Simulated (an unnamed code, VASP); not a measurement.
## Co3O4 in two plane-wave programs

Aim: how closely do two programs agree when they are given the same cell, functional and k mesh? The cell is taken from a series of runs on this material, whose earlier steps may have relaxed, scaled, displaced or heated it; both programs get it as it stands.

Program: the unnamed code. Level of theory: plane waves, with VASP 6.6.1 beside it; PBE with D3(BJ). Results are calculated unless marked as measured.

In doubt: warnings of the run leave room for a lower electronic state, so energies may not be the lowest and differences between runs may mislead.

### Step 1. Set-up

Symmetry: Fd-3m, No. 227, cubic system. Conventional cell: a = 8.065 Å, b = 8.065 Å, c = 8.065 Å, α = 90.00°, β = 90.00°, γ = 90.00°. Nearest to Co lie 6 O at 1.92 Å. Co has 4 O at 1.93 Å nearest. Nearest to O lie 4 Co at 1.92 to 1.93 Å. Farther neighbours and most contacts between anions are not listed.

### Step 2. The unnamed code: relaxation of cell and atoms, PBE with D3(BJ)

The unnamed code runs on its default PAW (the set named soft_2) files.

The relaxed volume is the usual yardstick between codes: in a stiff, nearly cubic crystal its relative difference is about their pressure difference at one cell divided by the bulk modulus.

Contents of input.yaml:

```yaml
crystal:
  lattice:
    - [0.0, 4.0325, 4.0325]
    - [4.0325, 0.0, 4.0325]
    - [4.0325, 4.0325, 0.0]
  atoms:
    - { symbol: Co, position: [0.625, 0.625, 0.625], spin: 1.0 }
    - { symbol: Co, position: [0.125, 0.625, 0.625], spin: 1.0 }
    - { symbol: Co, position: [0.625, 0.625, 0.125], spin: 1.0 }
    - { symbol: Co, position: [0.625, 0.125, 0.625], spin: 1.0 }
    - { symbol: Co, position: [0.0, 0.0, 0.0], spin: 1.0 }
    - { symbol: Co, position: [0.25, 0.25, 0.25], spin: 1.0 }
    - { symbol: O, position: [0.388, 0.388, 0.388] }
    - { symbol: O, position: [0.414, 0.862, 0.862] }
    - { symbol: O, position: [0.388, 0.388, 0.836] }
    - { symbol: O, position: [0.862, 0.414, 0.862] }
    - { symbol: O, position: [0.836, 0.388, 0.388] }
    - { symbol: O, position: [0.862, 0.862, 0.862] }
    - { symbol: O, position: [0.388, 0.836, 0.388] }
    - { symbol: O, position: [0.862, 0.862, 0.414] }
magnetization:
  spin_polarized: true
kpoints:
  mp_grid: { grid: [7, 7, 7] }
scf:
  occupations: { method: fermi_dirac, width: 0.1 }
hamiltonian:
  xc: pbe
  pseudopotentials: { kind: paw }
  dispersion: d3bj
output:
  forces: true
  stress: true
  write_density: true
  write_potential: true
  elf: true
  volumetric_format: npy
relax:
  f_tol: 0.01
  max_steps: 60
  cell: {}
```

Run with:

```console
dft run input.yaml --threads 4 --pin off --max-ram 8192MiB --backend cpu --events-out ev --progress --plain --runs-dir out
```

Numbers of over 12 decimals in the logs are rounded to 6 here.

Log:

```text
Engine: dft, aarch64-unknown-linux-gnu
Pseudopotentials: kind: paw
Pseudopotential: Co, paw, valence charge 17, recommended cutoff 420 eV (normal), Co.paw
Pseudopotential: O, paw, valence charge 6, recommended cutoff 420 eV (normal), O.paw
Functional definition: PBE
  parameter kappa = 0.804
  parameter beta = 0.066725
  exchange = pbe_x(kappa = kappa, mu = beta*pi^2/3)
  correlation = pbe_c(beta = beta)
Crystal: 14 atoms, lattice volume = 131.145 Å³
Basis set: ecut = 420 eV, 2637 PW (Γ), exchange–correlation on 80×80×80 points (8 copies of the dense FFT grid, shifted against one another)
Bands: 94, of which v1, the nominal top of the filled ones, is band 75 counted from 1 (74 counted from 0)
Symmetry: 48 space group operations
Space group: Fd-3m (ITA 227), of the structure as read, at distance tolerance 5.1e-5 Å
Magnetic group: BNS 227.128 (UNI 1630), of the structure as read, at distance tolerance 5.1e-5 Å
k-points: 20 of 343
Non-local potential: Co, projectors of the file, l = 0: 3, l = 1: 2, l = 2: 3, l = 3: 1
Non-local potential: O, projectors of the file, l = 0: 2, l = 1: 2, l = 2: 1
PAW form: soft (Blöchl's): semilocal exchange-correlation on the pseudo side does not see the compensation charge
PAW one-centre angular grid: Co, 590 points (default); XC on 64 Gauss nodes
PAW one-centre angular grid: O, 110 points (default); XC on 64 Gauss nodes
Initial density: superposition of atomic densities (chi_scale 0.1, normalization cell, long waves kept (reshape's long-wave potential 0.03 eV rms))
Starting moments: Σ|m| = 6 μB on 6 of 14 sites
Initial wavefunctions: pseudopotential atomic-orbital guess
Functional: x = pbe(κ = 0.804, μ = 0.219515), c = pbe(β = 0.066725)
SCF iter   1: F=—  HF=-35283.399676 eV  |F-HF|=—  |Δ(HF+E_count)|=         —  Δρ=1.02e-1 (↑1.02e-1 ↓8.62e-2)  dr2=3.01e1  dr2_m=9.10e-1  M=5.653 μB ∫|m|=5.751 μB  β_m=0.30  ethr=3.10e-3  ⟨swp⟩=5.8  Hψ=12280  notcnv=0  defer=30
Mixer restart at iter 1: flushing history
preconditioner: auto → Kerker (q_TF=auto, 2.790 Å⁻¹)  [metal: Δε(μ)=0.017 eV  Ē_g=10.152 eV  σ=0.100 eV  W_gap=0.04  n_scr=58 (ndim 8)  ℏωp=32.7 eV  f_vac=0.000  D(μ)=11.11/eV (n_scr^D=136)]
spin=Collinear: Kerker preconditioning applied to the charge; magnetization (m = ρ↑ − ρ↓) channel mixes plain (no charge-response kernel on spin).
SCF iter   2: F=—  HF=-35288.701967 eV  |F-HF|=—  |Δ(HF+E_count)|=    5.30e0  Δρ=5.28e-2 (↑4.75e-2 ↓5.28e-2)  dr2=6.02e0  dr2_m=9.70e-1  M=5.661 μB ∫|m|=5.747 μB  β_m=0.41  ethr=3.10e-3  ⟨swp⟩=3.0  Hψ=8132  notcnv=0  defer=148
SCF iter   3: F=—  HF=-35291.969628 eV  |F-HF|=—  |Δ(HF+E_count)|=    3.27e0  Δρ=3.85e-2 (↑3.82e-2 ↓3.85e-2)  dr2=2.02e0  dr2_m=1.13e0  M=5.738 μB ∫|m|=5.810 μB  β_m=0.43  ethr=3.10e-3  ⟨swp⟩=2.1  Hψ=5681  notcnv=0  defer=144
SCF iter   4: F=—  HF=-35293.190007 eV  |F-HF|=—  |Δ(HF+E_count)|=    1.22e0  Δρ=4.30e-2 (↑1.68e-2 ↓4.30e-2)  dr2=1.45e0  dr2_m=8.80e-1  M=5.897 μB ∫|m|=5.940 μB  β_m=0.83  ethr=1.35e-3  ⟨swp⟩=2.4  Hψ=5475  notcnv=0  defer=148
SCF iter   5: F=—  HF=-35293.902386 eV  |F-HF|=—  |Δ(HF+E_count)|=   7.12e-1  Δρ=3.10e-2 (↑3.10e-2 ↓2.17e-2)  dr2=1.97e0  dr2_m=1.55e-1  M=5.979 μB ∫|m|=6.026 μB  β_m=0.85  ethr=9.69e-4  ⟨swp⟩=2.7  Hψ=7931  notcnv=0  defer=143
SCF iter   6: F=—  HF=-35293.757065 eV  |F-HF|=—  |Δ(HF+E_count)|=   1.45e-1  Δρ=8.41e-3 (↑4.65e-3 ↓8.41e-3)  dr2=8.69e-2  dr2_m=1.10e-2  M=5.968 μB ∫|m|=6.020 μB  β_m=0.92  ethr=9.69e-4  ⟨swp⟩=3.2  Hψ=7705  notcnv=0  defer=141
SCF iter   7: F=—  HF=-35293.816432 eV  |F-HF|=—  |Δ(HF+E_count)|=         —  Δρ=7.07e-3 (↑2.66e-3 ↓7.07e-3)  dr2=6.64e-2  dr2_m=7.77e-3  M=5.940 μB ∫|m|=5.991 μB  β_m=0.92  ethr=5.79e-5  ⟨swp⟩=2.1  Hψ=7177  notcnv=0  defer=141
Mixer restart at iter 7: flushing history
SCF iter   8: F=—  HF=-35293.837648 eV  |F-HF|=—  |Δ(HF+E_count)|=   2.12e-2  Δρ=5.20e-3 (↑5.20e-3 ↓4.87e-3)  dr2=6.00e-2  dr2_m=1.06e-3  M=5.947 μB ∫|m|=6.005 μB  β_m=0.72  ethr=4.43e-5  ⟨swp⟩=2.0  Hψ=7299  notcnv=0  defer=141
SCF iter   9: F=—  HF=-35293.818970 eV  |F-HF|=—  |Δ(HF+E_count)|=   1.87e-2  Δρ=1.97e-3 (↑7.46e-4 ↓1.97e-3)  dr2=6.95e-3  dr2_m=7.21e-4  M=5.940 μB ∫|m|=5.995 μB  β_m=0.77  ethr=4.00e-5  ⟨swp⟩=2.0  Hψ=7892  notcnv=0  defer=141
SCF iter  10: F=—  HF=-35293.819144 eV  |F-HF|=—  |Δ(HF+E_count)|=   1.73e-4  Δρ=1.02e-3 (↑5.23e-4 ↓1.02e-3)  dr2=1.74e-3  dr2_m=1.02e-4  M=5.943 μB ∫|m|=6.001 μB  β_m=0.64  ethr=4.63e-6  ⟨swp⟩=2.3  Hψ=5215  notcnv=0  defer=141
SCF iter  11: F=—  HF=-35293.819032 eV  |F-HF|=—  |Δ(HF+E_count)|=   1.12e-4  Δρ=6.40e-4 (↑2.68e-4 ↓6.40e-4)  dr2=6.59e-4  dr2_m=8.41e-5  M=5.943 μB ∫|m|=6.002 μB  β_m=0.82  ethr=1.16e-6  ⟨swp⟩=2.0  Hψ=4512  notcnv=0  defer=141
SCF iter  12: F=—  HF=-35293.819137 eV  |F-HF|=—  |Δ(HF+E_count)|=   1.06e-4  Δρ=3.33e-4 (↑1.93e-4 ↓3.33e-4)  dr2=3.36e-4  dr2_m=8.59e-6  M=5.943 μB ∫|m|=6.002 μB  β_m=0.80  ethr=4.39e-7  ⟨swp⟩=2.0  Hψ=4941  notcnv=0  defer=141
[...]
SCF converged after 8 iterations
Magnetization: 5.9405 μB (77.9702 up, 72.0298 down)
Absolute magnetization: 6.0269 μB (∫|ρ↑−ρ↓|, with the PAW one-centre terms)
Spin contamination: 0.1531 ħ² per cell (⟨S²⟩ above its minimum at these occupations)
Per-site moments (μB) at R_I (Å): [(0.090785, 0.791510), (0.090785, 0.791510), (0.090785, 0.791510), (0.090785, 0.791510), (2.156081, 0.791444), (2.156081, 0.791444), (0.076064, 0.791444), (0.076064, 0.791444), (0.076064, 0.791444), (0.076064, 0.791444), (0.076064, 0.791444), (0.076064, 0.791444), (0.076064, 0.791444), (0.076064, 0.791444)]
Free energy (F): -35293.823622 eV
Harris-Foulkes:  -35293.823622 eV  (|F-HF|=2.18e-11)
Internal energy: -35293.723480 eV  (E = F + TS)
E sigma→0 (E₀):  -35293.773551 eV
Entropy (-TS):   -0.100142 eV (-7.153 meV/atom)
Fermi energy:    12.911039 eV
--- Per-component energies (eV) ---
  E_band       = -1956.916453
  E_kinetic    = 4091.860883
  E_local      = -23060.368976  (includes V_loc(G=0)·N_el)
  E_nonlocal   = 3133.054695
  E_hartree    = 9524.061392
  E_xc         = -1531.929054
  E_vxc        = -1968.365794  (∫ρ·V_xc dr)
  E_paw        = -10350.824806  (= ΣΔE_a)
  E_vpaw       = -3201.239394  (= ΣTr[D̂ρ^β])
  E_aug_tail   = 0.018741  (compensation charges beyond the density's cutoff)
  E_ewald      = -17096.632883
  E_disp       = -2.963472  (pairwise vdW)
  E_smearing   = -0.100142  (= −TS)
  E_closure    = 0.000000  (closes the sum)
  Σ components = -35293.823622   (vs F -35293.823622, Δ=0.00e0)
--- Forces (eV/Å), atoms counted from 1 ---
  atom   1  Co     0.00000000    -0.00000000    -0.00000000
  atom   2  Co     0.00000000    -0.00000000    -0.00000000
  atom   3  Co     0.00000000    -0.00000000    -0.00000000
  atom   4  Co     0.00000000    -0.00000000     0.00000000
  atom   5  Co    -0.00000000     0.00000000     0.00000000
  atom   6  Co     0.00000000    -0.00000000    -0.00000000
  atom   7  O     -0.00000017    -0.00000017    -0.00000017
  atom   8  O      0.00000017    -0.00000017    -0.00000017
  atom   9  O      0.00000017     0.00000017    -0.00000017
  atom  10  O     -0.00000017     0.00000017    -0.00000017
  atom  11  O     -0.00000017     0.00000017     0.00000017
  atom  12  O      0.00000017     0.00000017     0.00000017
  atom  13  O      0.00000017    -0.00000017     0.00000017
  atom  14  O     -0.00000017    -0.00000017     0.00000017
  max |Σ_I F_I| component: 1.39e-17 eV/Å
--- Stress (GPa, compression-positive) ---
       -0.030490       0.000000      -0.000000
       -0.000000      -0.030490      -0.000000
       -0.000000       0.000000      -0.030490
  P = ⅓ Tr σ = -0.0305 GPa (-0.305 kbar)
--- Band table (eV; the first three rows and the last of 40) ---
  k-point 0 ↑: bands = [... 71 lower, 11.9557, 11.9702, 11.9702, 11.9702, 12.1639, 12.1639, 12.1639, 14.4129, ... 15 higher]
  k-point 1 ↑: bands = [... 71 lower, 11.9701, 12.0148, 12.0148, 12.0564, 12.1823, 12.1823, 12.2606, 14.3314, ... 15 higher]
  k-point 2 ↑: bands = [... 71 lower, 11.9846, 12.0802, 12.0802, 12.1322, 12.2358, 12.2358, 12.3701, 14.1422, ... 15 higher]
  k-point 19 ↓: bands = [... 71 lower, 12.6518, 13.2096, 13.3386, 13.4000, 13.5010, 13.6211, 13.6991, 14.2647, ... 15 higher]
--- Relaxed structure (4 steps of the walk, 4 accepted, 1 SCFs on fresh bases) ---
  F+E_penalty+E_count = -35293.82362194 eV   max|allowed force component| = 1.726e-7 eV/Å   (the final SCF, on the basis selected at the relaxed cell)
  cell:  # Å, volume = 130.7407 Å³
    - [0, 4.028348, 4.028348]
    - [4.028348, 0, 4.028348]
    - [4.028348, 4.028348, 0]
  atoms:
    - { symbol: Co, position: [0.625, 0.625, 0.625] }
    - { symbol: Co, position: [0.125, 0.625, 0.625] }
    - { symbol: Co, position: [0.625, 0.625, 0.125] }
    - { symbol: Co, position: [0.625, 0.125, 0.625] }
    - { symbol: Co, position: [0, 0, 0] }
    - { symbol: Co, position: [0.25, 0.25, 0.25] }
    - { symbol: O, position: [0.387492, 0.387492, 0.387492] }
    - { symbol: O, position: [0.412477, 0.862508, 0.862508] }
    - { symbol: O, position: [0.387492, 0.387492, 0.837523] }
    - { symbol: O, position: [0.862508, 0.412477, 0.862508] }
    - { symbol: O, position: [0.837523, 0.387492, 0.387492] }
    - { symbol: O, position: [0.862508, 0.862508, 0.862508] }
    - { symbol: O, position: [0.387492, 0.837523, 0.387492] }
    - { symbol: O, position: [0.862508, 0.862508, 0.412477] }
```

The job ended after 62 s (4 threads of Arm Neoverse V2, shared host; peak memory 0.84 GiB).

[end of part 1 of 2]

[Lines on the potential files, build, host, timing and source positions are cut from VASP's logs without a mark.]

[Logs are printed without paths, hosts, clocks, repeated set-up lines and the standing remarks that a program may print on its own settings, such as how far it seeks lower states.]

[Hosts, paths, dates, database ids (printed as entryN), source tags and the programs' standing remarks are cut or masked in the printed files.]

[VASP runs that did not converge can be left out without a line of their own.]
